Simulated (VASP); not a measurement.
# AlAg (P-6m2) in VASP: further runs

AlAg is run at these levels: PBEsol+D4; tasks: single point, relaxation of cell and atoms.

Everything below comes from runs of VASP 6.6.1. Logs are shortened: lines on timing, memory, paths and dates and some standing lists are left out, and cuts for length are marked.

## Step 1: The cell of the first run

Symmetry: P-6m2, No. 187, hexagonal system. The conventional cell has a = 2.904 Å, b = 2.904 Å, c = 4.331 Å, α = 90.00°, β = 90.00°, γ = 120.00°. Within 3.6 Å of Al (site symmetry -6m2) lie 6 Ag at 2.74 Å and 6 Al at 2.90 Å. Within 3.6 Å of Ag (site symmetry -6m2) lie 6 Al at 2.74 Å and 6 Ag at 2.90 Å.

## Step 2: Single point, PBEsol+D4

File INCAR:

```
SYSTEM = AlAg
PREC     = Accurate       ! precision mode
ENCUT    = 520            ! plane-wave cutoff, eV
EDIFF    = 1E-7           ! SCF threshold, eV
ISMEAR   = 1              ! smearing method
SIGMA    = 0.1            ! smearing width, eV
LREAL    = .False.        ! projectors in reciprocal space
LASPH    = .True.         ! aspherical terms in the spheres
NELM     = 80             ! most SCF steps
ALGO     = Normal         ! electronic algorithm
ISIF     = 2              ! what is computed and relaxed
LWAVE    = .False.        ! write WAVECAR
LCHARG   = .True.         ! write CHGCAR
GGA      = PS             ! functional
IVDW     = 13             ! dispersion correction
LELF     = .True.         ! ELF
LVHAR    = .True.       
NBANDS   = 14             ! bands
```

File KPOINTS:

```
Automatic mesh
0
Gamma
  18 18 11
  0 0 0
```

File POSCAR:

```
AlAg
1.0
    2.9042203905     -0.0000002865      0.0000000000
   -1.4521099472      2.5151287796      0.0000000000
    0.0000000000      0.0000000000      4.3313064651
Al Ag
1 1
Direct
    0.0000000000      0.0000000000      0.5000000000
    0.6666666667      0.3333333333      0.0000000000
```

Potentials or basis: VASP PAW PBE potentials, release 64 (Al, Ag).

The run is started by

```
$ cat potpaw_PBE.64/Al/POTCAR potpaw_PBE.64/Ag/POTCAR > POTCAR
$ mpirun -np 1 vasp_std > vasp.out
```

OUTCAR:

```text
SYSTEM = AlAg
   PREC = Accurate
   ENCUT = 520
   EDIFF = 1E-7
   ISMEAR = 1
   LREAL = .False.
   LASPH = .True.
   NELM = 80
   ISIF = 2
   GGA = PS
   IVDW = 13

 ion  position               nearest neighbor table
   1  0.000  0.000  0.500-   2 2.74   2 2.74   2 2.74   2 2.74   2 2.74   2 2.74
   2  0.667  0.333  0.000-   1 2.74   1 2.74   1 2.74   1 2.74   1 2.74   1 2.74

  LATTYP: Found a hexagonal cell.
 ALAT       =     2.9042203905
 C/A-ratio  =     1.4913835325

  Lattice vectors:

 A1 = (   2.9042203905,  -0.0000002865,   0.0000000000)
 A2 = (  -1.4521099472,   2.5151287796,   0.0000000000)
 A3 = (   0.0000000000,   0.0000000000,   4.3313064651)

Analysis of symmetry for initial positions (statically):
=====================================================================
 Subroutine PRICEL returns:
 Original cell was already a primitive cell.

 Routine SETGRP: Setting up the symmetry group for a
 hexagonal supercell.

 Subroutine GETGRP returns: Found 12 space group operations
 (whereof 12 operations were pure point group operations)
 out of a pool of 24 trial point group operations.

The static configuration has the point symmetry D_3h.

Analysis of symmetry for dynamics (positions and initial velocities):
=====================================================================
 Subroutine PRICEL returns:
 Original cell was already a primitive cell.

 Routine SETGRP: Setting up the symmetry group for a
 hexagonal supercell.

 Subroutine GETGRP returns: Found 12 space group operations
 (whereof 12 operations were pure point group operations)
 out of a pool of 24 trial point group operations.

The dynamic configuration has the point symmetry D_3h.

 Subroutine INISYM returns: Found 12 space group operations
 (whereof 12 operations are pure point group operations),
 and found     1 'primitive' translations

----------------------------------------------------------------------------------------

                                     Primitive cell

  volume of cell :      31.6380

  direct lattice vectors                    reciprocal lattice vectors
     2.904220390 -0.000000286  0.000000000     0.344326505  0.198796955  0.000000000
    -1.452109947  2.515128780  0.000000000     0.000000039  0.397593978  0.000000000
     0.000000000  0.000000000  4.331306465     0.000000000  0.000000000  0.230877221

  length of vectors
     2.904220391  2.904220391  4.331306465     0.397593978  0.397593978  0.230877221

  position of ions in fractional coordinates (direct lattice)
     0.000000000  0.000000000  0.500000000
     0.666666667  0.333333333  0.000000000

  ion indices of the primitive-cell ions
   primitive index   ion index
                 1           1
                 2           2

----------------------------------------------------------------------------------------

 KPOINTS: Automatic mesh

Automatic generation of k-mesh.
 Grid dimensions read from file:
 generate k-points for:   18   18   11

 Generating k-lattice:

  Cartesian coordinates                     Fractional coordinates (reciprocal lattice)
     0.019129250  0.011044275  0.000000000     0.055555556  0.000000000  0.000000000
     0.000000002  0.022088554  0.000000000    -0.000000000  0.055555556  0.000000000
     0.000000000  0.000000000  0.020988838     0.000000000  0.000000000  0.090909091

  Length of vectors
     0.022088554  0.022088554  0.020988838

  Shift w.r.t. Gamma in fractional coordinates (k-lattice)
     0.000000000  0.000000000  0.000000000

 Subroutine IBZKPT returns following result:
 ===========================================

 Found    222 irreducible k-points:

 Following reciprocal coordinates:
            Coordinates               Weight
  0.000000  0.000000  0.000000      1.000000
  0.055556 -0.000000  0.000000      6.000000
  0.111111 -0.000000  0.000000      6.000000
  0.166667 -0.000000  0.000000      6.000000
  0.222222 -0.000000  0.000000      6.000000
  0.277778  0.000000  0.000000      6.000000
[... 16 lines left out ...]
  0.333333  0.111111  0.000000     12.000000
  0.388889  0.111111  0.000000     12.000000
 [... further k-points ...]
   k-points           NKPTS =    222   k-points in BZ     NKDIM =    222   number of bands    NBANDS=     14
   number of dos      NEDOS =    301   number of ions     NIONS =      2
   total plane-waves  NPLWV =  18432
   dimension x,y,z NGX =    24 NGY =   24 NGZ =   32
   dimension x,y,z NGXF=    48 NGYF=   48 NGZF=   64
   ions per type =               1   1
   NGX,Y,Z   is equivalent  to a cutoff of  13.74, 13.74, 12.28 a.u.
   NGXF,Y,Z  is equivalent  to a cutoff of  27.48, 27.48, 24.56 a.u.
 SYSTEM =  AlAg
   PREC   = accura    normal or accurate (medium, high low for compatibility)
   ISTART =      0    job   : 0-new  1-cont  2-samecut
   ICHARG =      2    charge: 1-file 2-atom 10-const
   ISPIN  =      1    spin polarized calculation?
   LNONCOLLINEAR =      F non collinear calculations
   LSORBIT =      F    spin-orbit coupling
   LASPH  =      T    aspherical Exc in radial PAW
   ENCUT  =  520.0 eV  38.22 Ry    6.18 a.u.   5.40  5.40  8.05*2*pi/ulx,y,z
   NELM   =     80;   NELMIN=  2; NELMDL= -5     # of ELM steps
   EDIFF  = 0.1E-06   stopping-criterion for ELM
   LREAL  =      F    real-space projection
   EDIFFG = 0.1E-05   stopping-criterion for IOM
   NSW    =      0    number of steps for IOM
   IBRION =     -1    ionic relax: 0-MD 1-quasi-New 2-CG
   NFREE  =      0    steps in history (QN), initial steepest desc. (CG)
   ISIF   =      2    stress and relaxation
   ISYM   =      2    0-nonsym 1-usesym 2-fastsym
   POTIM  = 0.5000    time-step for ionic-motion
   TEBEG  =    0.0;   TEEND  =   0.0 temperature during run
   PSTRESS=    0.0 pullay stress
   NELECT =      14.0000    total number of electrons
   NUPDOWN=      -1.0000    fix difference up-down
   EMIN   =  10.00;   EMAX   =-10.00  energy-range for DOS
   EFERMI =   0.00;   METHOD = LEGACY
   ISMEAR =     1;   SIGMA  =   0.10  broadening in eV -4-tet -1-fermi 0-gaus
   EFERMI_NEDOS =   21; number of points for ismear=-14 and -15
   IALGO  =     38    algorithm
   IMIX   =      4    mixing-type and parameters
     AMIX     =   0.40;   BMIX     =  1.00
     AMIX_MAG =   1.60;   BMIX_MAG =  1.00
  volume/ion in A,a.u.               =      15.82       106.75
  Fermi-wavevector in a.u.,A,eV,Ry     =   1.247521  2.357473 21.174873  1.556309
  Thomas-Fermi vector in A             =   2.381650
   LORBIT       =      0    0 simple, 1 ext, 2 COOP (PROOUT), +10 PAW based schemes
   GGA     = PS    functional components
   LHFCALC =     F    Hartree Fock is set to
   AEXX    =    0.0000 exact exchange contribution
   IVDW    =    13    specifies the selected vdW correction
   LEPSILON=     F    determine dielectric tensor
   LRPA    =     F    only Hartree local field effects (RPA)
 non-spin polarized calculation
 Methfessel and Paxton  Order N= 1 SIGMA  =   0.10
  energy-cutoff  :      520.00
  volume of cell :       31.64
 maximum number of plane-waves:       881
 NGX is ok and might be reduce to    24
   NGX = 11   NGY = 11   NGZ = 17

 number of electron      14.0000000 magnetization

 Free energy of the ion-electron system (eV)
  ---------------------------------------------------
  ext. energy  EPLUGINS =         0.00000000
  ---------------------------------------------------
  free energy    TOTEN  =        -7.54639410 eV

  energy without entropy =       -7.54680558  energy(sigma->0) =       -7.54653126

 E-fermi :   9.5427     XC(G=0): -11.6478

 val. band max:        9.4941498292   @ k =   0.2778   0.2778   0.0000
 cond. band min:       9.5502462157   @ k =   0.2778   0.2778   0.0909
 fundamental gap:      0.0560963865
 Fermi energy:         9.5427186760

 k-point     1 :       0.0000    0.0000    0.0000
  band No.  band energies     occupation
      1      -1.2762      2.00000
      2       2.2984      2.00000
      3       3.6277      2.00000
      4       3.6277      2.00000
      5       4.4343      2.00000
      6       4.4343      2.00000
      7       6.6288      2.00000
      8       9.9332     -0.00000
      9      20.4222      0.00000
     10      20.4222      0.00000
     11      21.4581      0.00000
     12      21.4581      0.00000
     13      22.0693      0.00000
     14      25.3942      0.00000

 k-point     2 :       0.0556   -0.0000    0.0000
  band No.  band energies     occupation
      1      -1.2020      2.00000
      2       2.3460      2.00000
      3       3.5993      2.00000
      4       3.6708      2.00000
      5       4.3067      2.00000
      6       4.4238      2.00000
      7       6.8171      2.00000
      8       9.9700     -0.00000
      9      19.2531      0.00000
     10      19.7472      0.00000
     11      21.1617      0.00000
     12      22.2436      0.00000
     13      23.0008      0.00000
     14      25.2093      0.00000

 k-point     3 :       0.1111   -0.0000    0.0000
  band No.  band energies     occupation
      1      -0.9814      2.00000
      2       2.4781      2.00000
      3       3.5269      2.00000
      4       3.7971      2.00000
      5       4.0145      2.00000
      6       4.3938      2.00000
      7       7.2913      2.00000
      8      10.0824     -0.00000
      9      17.4196      0.00000
     10      18.8304      0.00000
     11      20.6672      0.00000
     12      23.4905      0.00000
     13      23.8221      0.00000
     14      24.0426      0.00000
[... 324 lines left out ...]
 k-point    23 :       0.3333    0.1111    0.0000
  band No.  band energies     occupation
      1       1.8708      2.00000
      2       2.7217      2.00000
      3       2.7544      2.00000
      4       3.9951      2.00000
      5       4.0630      2.00000
      6       5.4216      2.00000
      7       9.1579      2.00000
      8      11.4874     -0.00000
      9      12.4351      0.00000
     10      13.7800      0.00000
     11      17.0003      0.00000
     12      18.6617      0.00000
     13      21.2900      0.00000
     14      21.6993      0.00000

 k-point    24 :       0.3889    0.1111    0.0000
  band No.  band energies     occupation
      1       2.1864      2.00000
      2       2.6754      2.00000
      3       2.8456      2.00000
      4       3.9526      2.00000
      5       4.3080      2.00000
      6       5.7160      2.00000
      7       8.0807      2.00000
      8      12.2796      0.00000
      9      12.8290      0.00000
     10      13.9401      0.00000
     11      16.0160      0.00000
     12      17.3418      0.00000
     13      21.0479      0.00000
     14      21.4582      0.00000

 [... further k-points ...]

------------------------ aborting loop because EDIFF is reached ----------------------------------------

  DFT-D4 for vdW energy calculation

  Edisp (eV):   -0.55611

  FORCE on cell =-STRESS in cart. coord.  units (eV):
  Direction    XX          YY          ZZ          XY          YZ          ZX
  --------------------------------------------------------------------------------------
  -------------------------------------------------------------------------------------
  Total      -0.02365    -0.02365    -0.01905     0.00000     0.00000     0.00000
  in kB      -1.19784    -1.19784    -0.96470     0.00000     0.00000     0.00000
  external pressure =       -1.12 kB  Pullay stress =        0.00 kB

 VOLUME and BASIS-vectors are now :
 -----------------------------------------------------------------------------
  energy-cutoff  :      520.00
  volume of cell :       31.64
      direct lattice vectors                 reciprocal lattice vectors
     2.904220390 -0.000000286  0.000000000     0.344326505  0.198796955  0.000000000
    -1.452109947  2.515128780  0.000000000     0.000000039  0.397593978  0.000000000
     0.000000000  0.000000000  4.331306465     0.000000000  0.000000000  0.230877221

 POSITION                                       TOTAL-FORCE (eV/Angst)
 -----------------------------------------------------------------------------------
      0.00000      0.00000      2.16565         0.000000      0.000000      0.000000
      1.45211      0.83838      0.00000        -0.000000      0.000000      0.000000
 -----------------------------------------------------------------------------------
    total drift:                               -0.000000      0.000000      0.000000

  FREE ENERGIE OF THE ION-ELECTRON SYSTEM (eV)
  ---------------------------------------------------
  free  energy   TOTEN  =        -8.1025054326 eV

  energy  without entropy=       -8.1029169076  energy(sigma->0) =       -8.10264259
```

It took 49 s on 1 thread of Intel Xeon Platinum 8488C (Sapphire Rapids), shared host; peak memory 0.23 GiB.

What came out:

| Item | Value |
| --- | --- |
| Free energy | -8.1025 eV |
| Pressure | -0.1 GPa |
| Band gap on the k mesh | zero (band 7 reaches 10.83 eV, above the bottom of band 8 at 8.32 eV) |
| Dispersion energy per atom | -0.278 eV |

Levels at points of the mesh, in eV from the Fermi level:
```
           k point  band 3  band 4  band 5  band 6  band 7  band 8  band 9  band 10  band 11  band 12
(0.00, 0.00, 0.00)   -5.92   -5.92   -5.11   -5.11   -2.91    0.39   10.88    10.88    11.92    11.92
(0.50, 0.00, 0.00)   -6.65   -5.44   -4.62   -4.24   -1.99    2.76    3.84     5.82     5.95     7.06
```

Caveat: the PAW data sets were made with another functional, which shifts forces and pressure a little; pairwise dispersion overbinds metals, which lowers pressure and volume.

## Step 3: Relaxation of cell and atoms, PBEsol+D4

This run uses another cell than the first one, of 16.42 Å³/atom, 1.038 times its volume.

File INCAR:

```
SYSTEM = AlAg
  PREC = Accurate
  ENCUT = 600
  EDIFF = 1E-6
  ISMEAR = 1
  SIGMA = 0.1
  LREAL = .FALSE.
  LASPH = .TRUE.
  NELM = 100
  ALGO = Normal
  ISIF = 3
  LWAVE = .FALSE.
  LCHARG = .FALSE.
  GGA = PS
  IVDW = 13
  IBRION = 2
  NSW = 80
  EDIFFG = -0.03
```

File KPOINTS:

```
regular mesh
0
G
  18 18 11
  0 0 0
```

File POSCAR:

```
AlAg
1.0
    2.9263870000      0.0000000000      0.0000000000
   -1.4631930000      2.5343250000      0.0000000000
    0.0000000000      0.0000000000      4.4276040000
Al Ag
1 1
Direct
    0.0000000000      0.0000000000      0.5000000000
    0.6666666667      0.3333333333      0.0000000000
```

Potentials or basis: VASP PAW PBE potentials, release 64 (Al, Ag).

The run is started by

```
$ cat potpaw_PBE.64/Al/POTCAR potpaw_PBE.64/Ag/POTCAR > POTCAR
$ mpirun -np 1 vasp_std > vasp.out
```

Wall time 1.9 min (1 thread of Intel Xeon Platinum 8488C (Sapphire Rapids), shared host); peak memory 0.25 GiB.

Results (log left out):

| Item | Value |
| --- | --- |
| Free energy | -8.1030 eV |
| Relaxed volume | 15.79 Å³/atom |
| Relaxed cell | a = 2.897 Å, b = 2.897 Å, c = 4.343 Å, α = 90.00°, β = 90.00°, γ = 120.00° |
| Space group after relaxing (to 0.05 Å) | P-6m2 (No. 187) |
| Energy gained by relaxing | 9.1 meV/atom |
| Ionic steps | 4 |
| Pressure after relaxing | 0.1 GPa |
| Band gap on the k mesh | zero (band 7 reaches 10.87 eV, above the bottom of band 8 at 8.36 eV) |
| Dispersion energy per atom | -0.279 eV |

Stress tensor (GPa, compression positive):
```
 0.22  0.00  0.00
 0.00  0.22  0.00
 0.00  0.00 -0.20
```

The path:
```
step  energy change (eV)  largest force (eV/Å)  pressure (GPa)  volume (Å³)
   1              0.0000                0.0000           -4.08        32.84
   2             -0.0123                0.0000            2.81        30.89
   3             -0.0180                0.0000            0.07        31.55
   4             -0.0183                0.0000            0.08        31.57
```

Final structure:
```xyz
2
Lattice="2.8973 0.0000 0.0000 -1.4487 2.5091 0.0000 0.0000 0.0000 4.3431" Properties=species:S:1:pos:R:3 pbc="T T T"
Al    0.0000    0.0000    2.1715
Ag    1.4487    0.8364    0.0000
```

Levels at points of the mesh, in eV from the Fermi level:
| k point | band 3 | band 4 | band 5 | band 6 | band 7 | band 8 | band 9 | band 10 | band 11 |
| --- | --- | --- | --- | --- | --- | --- | --- | --- | --- |
| (0.00, 0.00, 0.00) | -5.92 | -5.92 | -5.09 | -5.09 | -2.96 | 0.33 | 10.96 | 10.96 | 11.99 |
| (0.50, 0.00, 0.00) | -6.65 | -5.43 | -4.61 | -4.22 | -1.98 | 2.74 | 3.81 | 5.88 | 5.94 |

Caveat: the PAW data sets were made with another functional, which shifts forces and pressure a little; pairwise dispersion overbinds metals, which lowers pressure and volume.
